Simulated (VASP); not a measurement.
# TiOs (Pm-3m) in VASP: notebook, part 2 of 2

VASP 6.6.1. Earlier steps stand in the parts before.

## Step 4: Relaxation of cell and atoms, BLYP+D3(BJ)

This run uses another cell than the first one, of 14.61 Å³/atom, 1.024 times its volume.

The input, INCAR:

```
SYSTEM = TiOs
  AGGAC = 1.0
  AGGAX = 1.0
  ALDAC = 0.0
  ALDAX = 1.0
  ALGO = Normal
  EDIFF = 1E-7
  EDIFFG = -0.01
  ENCUT = 600
  GGA = B5
  IBRION = 2
  ISIF = 3
  ISMEAR = -1
  IVDW = 12
  LASPH = .TRUE.
  LCHARG = .FALSE.
  LREAL = .FALSE.
  LWAVE = .FALSE.
  NELM = 80
  NSW = 60
  PREC = Accurate
  SIGMA = 0.1
  VDW_A1 = 0.4298
  VDW_A2 = 4.2359
  VDW_S6 = 1.0
  VDW_S8 = 2.6996
```

The input, KPOINTS:

```
k-points
0
G
  10 10 10
  0 0 0
```

The input, POSCAR:

```
TiOs
1.0
    3.0800000000      0.0000000000      0.0000000000
    0.0000000000      3.0800000000      0.0000000000
    0.0000000000      0.0000000000      3.0800000000
Ti Os
1 1
Direct
    0.5000000000      0.5000000000      0.5000000000
    0.0000000000      0.0000000000      0.0000000000
```

Potentials or basis: VASP PAW PBE potentials, release 64 (Ti_sv, Os).

Command:

```
cat potpaw_PBE.64/Ti_sv/POTCAR potpaw_PBE.64/Os/POTCAR > POTCAR
mpirun -np 1 vasp_std > vasp.out
```

It took 2 min on 1 thread of Intel Xeon Platinum 8488C (Sapphire Rapids), shared host; peak memory 0.19 GiB.

It converged, with:

```
Free energy                            : -21.0919 eV
Relaxed volume                         : 14.35 Å³/atom
Relaxed cell                           : a = 3.062 Å, b = 3.062 Å, c = 3.062 Å, α = 90.00°, β = 90.00°, γ = 90.00°
Space group after relaxing (to 0.05 Å) : Pm-3m (No. 221)
Energy gained by relaxing              : 3.8 meV/atom
Ionic steps                            : 3
Pressure after relaxing                : -0.1 GPa
Band gap on the k mesh                 : zero (band 10 reaches 11.41 eV, above the bottom of band 11 at 9.85 eV)
Dispersion energy per atom             : -1.613 eV
```

The path:
```tsv
step	energy change (eV)	largest force (eV/Å)	pressure (GPa)	volume (Å³)
1	0.0000	0.0000	-4.59	29.22
2	0.0389	0.0000	12.73	27.48
3	-0.0076	0.0000	-0.07	28.71
```

Final structure:
```yaml
crystal:
  lattice:
    - [3.06195, 0.00000, 0.00000]
    - [0.00000, 3.06195, 0.00000]
    - [0.00000, 0.00000, 3.06195]
  atoms:
    - { symbol: Ti, position: [0.50000, 0.50000, 0.50000] }
    - { symbol: Os, position: [0.00000, 0.00000, 0.00000] }
```

Levels at points of the mesh, in eV from the Fermi level:
```csv
k point,band 6,band 7,band 8,band 9,band 10,band 11,band 12,band 13,band 14
"(0.00, 0.00, 0.00)",-5.43,-5.43,-1.50,-1.50,-1.50,1.77,1.77,3.56,3.56
"(0.50, 0.00, 0.00)",-3.81,-3.28,-1.77,-1.77,-0.96,-0.23,0.50,0.50,1.77
"(0.50, 0.50, 0.00)",-5.43,-3.36,-3.36,1.03,1.13,1.13,1.17,2.04,2.78
"(0.50, 0.50, 0.50)",-3.77,-3.77,-1.64,-1.64,-1.64,1.29,1.29,2.86,2.86
```

Caveat: the PAW data sets were made with another functional, which shifts forces and pressure a little; spin-orbit coupling is left out, which moves the levels of the heavy elements; pairwise dispersion overbinds metals, which lowers pressure and volume.

## Step 5: Relaxation of cell and atoms, PBEsol+D3(BJ)

This run uses another cell than the first one, of 14.61 Å³/atom, 1.024 times its volume.

The input, INCAR:

```
PREC     = Accurate       # precision mode
ENCUT    = 600            # plane-wave cutoff, eV
EDIFF    = 1E-6           # SCF threshold, eV
ISMEAR   = -1             # smearing method
SIGMA    = 0.1            # smearing width, eV
LREAL    = False          # projectors in reciprocal space
LASPH    = True           # aspherical terms in the spheres
NELM     = 60             # most SCF steps
ALGO     = Normal         # electronic algorithm
ISIF     = 3              # what is computed and relaxed
LWAVE    = False          # write WAVECAR
LCHARG   = False          # write CHGCAR
GGA      = PS             # functional
IVDW     = 12             # dispersion correction
IBRION   = 2              # ionic algorithm
NSW      = 60             # ionic steps
EDIFFG   = -0.01          # ionic threshold
```

The input, KPOINTS:

```
regular mesh
0
Gamma
  10 10 10
```

POSCAR is that of step 4.

Potentials or basis: VASP PAW PBE potentials, release 64 (Ti_sv, Os).

Command:

```
cat potpaw_PBE.64/Ti_sv/POTCAR potpaw_PBE.64/Os/POTCAR > POTCAR
mpirun -np 1 vasp_std > vasp.out
```

OUTCAR:

```text
PREC = Accurate
   ENCUT = 600
   EDIFF = 1E-6
   ISMEAR = -1
   LREAL = False
   LASPH = True
   NELM = 60
   ISIF = 3
   GGA = PS
   IVDW = 12
   IBRION = 2
   NSW = 60
   EDIFFG = -0.01
 IVDW          = 12

 ion  position               nearest neighbor table
   1  0.500  0.500  0.500-   2 2.67   2 2.67   2 2.67   2 2.67   2 2.67   2 2.67   2 2.67   2 2.67

   2  0.000  0.000  0.000-   1 2.67   1 2.67   1 2.67   1 2.67   1 2.67   1 2.67   1 2.67   1 2.67

  LATTYP: Found a simple cubic cell.
 ALAT       =     3.0800000000

  Lattice vectors:

 A1 = (   3.0800000000,   0.0000000000,   0.0000000000)
 A2 = (   0.0000000000,   3.0800000000,   0.0000000000)
 A3 = (   0.0000000000,   0.0000000000,   3.0800000000)

Analysis of symmetry for initial positions (statically):
=====================================================================
 Subroutine PRICEL returns:
 Original cell was already a primitive cell.

 Routine SETGRP: Setting up the symmetry group for a
 simple cubic supercell.

 Subroutine GETGRP returns: Found 48 space group operations
 (whereof 48 operations were pure point group operations)
 out of a pool of 48 trial point group operations.

The static configuration has the point symmetry O_h .

Analysis of symmetry for dynamics (positions and initial velocities):
=====================================================================
 Subroutine PRICEL returns:
 Original cell was already a primitive cell.

[... 161 lines left out ...]

 E8    (eV) :    -0.9440
[... 31 lines left out ...]
--------------------------------------- Ionic step        2  -------------------------------------------

 number of electron      20.0000000 magnetization

 E-fermi :  11.5430     XC(G=0): -14.1440

 val. band max:       11.4992044785   @ k =   0.5000   0.5000   0.2000
 cond. band min:      11.5881520494   @ k =   0.3000   0.0000   0.0000
 fundamental gap:      0.0889475708
 Fermi energy:        11.5430009098

 k-point     1 :       0.0000    0.0000    0.0000
  band No.  band energies     occupation
      1     -44.8908      2.00000
      2     -21.1068      2.00000
      3     -21.1068      2.00000
      4     -21.1068      2.00000
      5       2.1898      2.00000
      6       4.9075      2.00000
      7       4.9075      2.00000
      8       9.9202      2.00000
      9       9.9202      2.00000
     10       9.9202      2.00000
     11      13.7458      0.00000
     12      13.7458      0.00000
     13      16.1522      0.00000
     14      16.1522      0.00000
[... 470 lines left out ...]
--------------------------------------- Ionic step        4  -------------------------------------------

 number of electron      20.0000005 magnetization

 Free energy of the ion-electron system (eV)
  ---------------------------------------------------
  ext. energy  EPLUGINS =         0.00000000
  ---------------------------------------------------
  free energy    TOTEN  =       -22.01786107 eV

  energy without entropy =      -22.00626889  energy(sigma->0) =      -22.01206498

 E-fermi :   9.9025     XC(G=0): -13.4787

 val. band max:        9.8751962648   @ k =   0.5000   0.1000   0.1000
 cond. band min:      10.0382922327   @ k =   0.5000   0.4000   0.1000
 fundamental gap:      0.1630959679
 Fermi energy:         9.9024787403

 k-point     1 :       0.0000    0.0000    0.0000
  band No.  band energies     occupation
      1     -46.7901      2.00000
      2     -23.0288      2.00000
      3     -23.0288      2.00000
      4     -23.0288      2.00000
      5       1.0897      2.00000
      6       4.2364      2.00000
      7       4.2364      2.00000
      8       8.4711      2.00000
      9       8.4711      2.00000
     10       8.4711      2.00000
     11      11.8210      0.00000
     12      11.8210      0.00000
     13      13.8053      0.00000
     14      13.8053      0.00000
[... 424 lines left out ...]
  FREE ENERGIE OF THE ION-ELECTRON SYSTEM (eV)
  ---------------------------------------------------
  free  energy   TOTEN  =       -23.4172848029 eV

  energy  without entropy=      -23.4056926187  energy(sigma->0) =      -23.41148871

 reached required accuracy - stopping structural energy minimisation
```

OSZICAR:

```text
N       E                     dE             d eps       ncg     rms          rms(c)
DAV:   1     0.192100883025E+03    0.19210E+03   -0.11624E+04  1600   0.181E+03
DAV:   2    -0.419736548567E+01   -0.19630E+03   -0.19156E+03  1646   0.479E+02
DAV:   3    -0.235655076146E+02   -0.19368E+02   -0.19009E+02  2946   0.131E+02
[... 44 lines left out ...]
DAV:   4    -0.220178419981E+02    0.41215E-04   -0.36546E-04  2118   0.197E-01    0.181E-02
DAV:   5    -0.220178516145E+02   -0.96165E-05   -0.23917E-05  1758   0.471E-02    0.975E-03
DAV:   6    -0.220178570465E+02   -0.54319E-05   -0.93454E-06  2074   0.143E-02    0.882E-03
DAV:   7    -0.220178597666E+02   -0.27201E-05   -0.23320E-06  1326   0.128E-02    0.451E-03
DAV:   8    -0.220178609289E+02   -0.11623E-05   -0.24153E-06  1596   0.960E-03    0.157E-03
DAV:   9    -0.220178610710E+02   -0.14205E-06   -0.18333E-07   790   0.363E-03
   4 F= -.23417285E+02 E0= -.23411489E+02  d E =-.525415E-01
```

CONTCAR:

```text
TiOs
   1.00000000000000
     3.0329267381252842    0.0000000000000000    0.0000000000000000
    -0.0000000000000000    3.0329267381252842    0.0000000000000000
     0.0000000000000000    0.0000000000000000    3.0329267381252842
  Ti              Os
     1     1
Direct
     0.5000000000000000    0.5000000000000000    0.5000000000000000
     0.0000000000000000    0.0000000000000000    0.0000000000000000

  0.00000000E+00  0.00000000E+00  0.00000000E+00
  0.00000000E+00  0.00000000E+00  0.00000000E+00
```

Run time: 88 s. Hardware: 1 thread of Intel Xeon Platinum 8488C (Sapphire Rapids), shared host; peak memory 0.2 GiB.

What came out:

```
Free energy                            : -23.4173 eV
Relaxed volume                         : 13.95 Å³/atom
Relaxed cell                           : a = 3.033 Å, b = 3.033 Å, c = 3.033 Å, α = 90.00°, β = 90.00°, γ = 90.00°
Space group after relaxing (to 0.05 Å) : Pm-3m (No. 221)
Energy gained by relaxing              : 26.3 meV/atom
Ionic steps                            : 4
Pressure after relaxing                : -0.1 GPa
Band gap on the k mesh                 : zero (band 10 reaches 10.90 eV, above the bottom of band 11 at 9.54 eV)
Dispersion energy per atom             : -0.700 eV
```

Step by step:
```tsv
step	energy change (eV)	largest force (eV/Å)	pressure (GPa)	volume (Å³)
1	0.0000	0.0000	-12.12	29.22
2	0.3299	0.0000	43.96	24.79
3	-0.0524	0.0000	-0.57	27.95
4	-0.0525	0.0000	-0.11	27.90
```

Final structure:
```
CELL_PARAMETERS angstrom
3.03293 0.00000 0.00000
0.00000 3.03293 0.00000
0.00000 0.00000 3.03293
ATOMIC_POSITIONS crystal
Ti 0.50000 0.50000 0.50000
Os 0.00000 0.00000 0.00000
```

Caveat: the PAW data sets were made with another functional, which shifts forces and pressure a little; spin-orbit coupling is left out, which moves the levels of the heavy elements; pairwise dispersion overbinds metals, which lowers pressure and volume.

## Step 6: Overview

| task | level | potentials or basis | cell | cutoff (eV) | gap on the mesh (eV) | pressure (GPa) | relaxed volume (Å³/atom) |
| --- | --- | --- | --- | --- | --- | --- | --- |
| single point | BLYP+D3(BJ) | VASP PAW PBE potentials, release 64 (Ti_sv, Os) | a = 3.056 Å, 2 atoms | 520 | none | 1.4 | - |
| relaxation of cell and atoms | LDA | VASP PAW LDA potentials, release 64 (Ti_sv, Os) | relaxed from a = 3.080 Å, 2 atoms | 600 | none | -0.1 | 14.06 |
| relaxation of cell and atoms | BLYP+D3(BJ) | VASP PAW PBE potentials, release 64 (Ti_sv, Os) | relaxed from a = 3.080 Å, 2 atoms | 600 | none | -0.1 | 14.35 |
| relaxation of cell and atoms | PBEsol+D3(BJ) | VASP PAW PBE potentials, release 64 (Ti_sv, Os) | relaxed from a = 3.080 Å, 2 atoms | 600 | none | -0.1 | 13.95 |

Alike in all rows: no spin polarisation; k mesh 10 × 10 × 10; smearing fermi-dirac 0.1 eV.

Caveats: spin-orbit coupling is left out, which moves the levels of the heavy elements; the PAW data sets were made with another functional, which shifts forces and pressure a little (some runs); pairwise dispersion overbinds metals, which lowers pressure and volume (some runs).

Absolute energies hang on the potentials; compare differences alone.
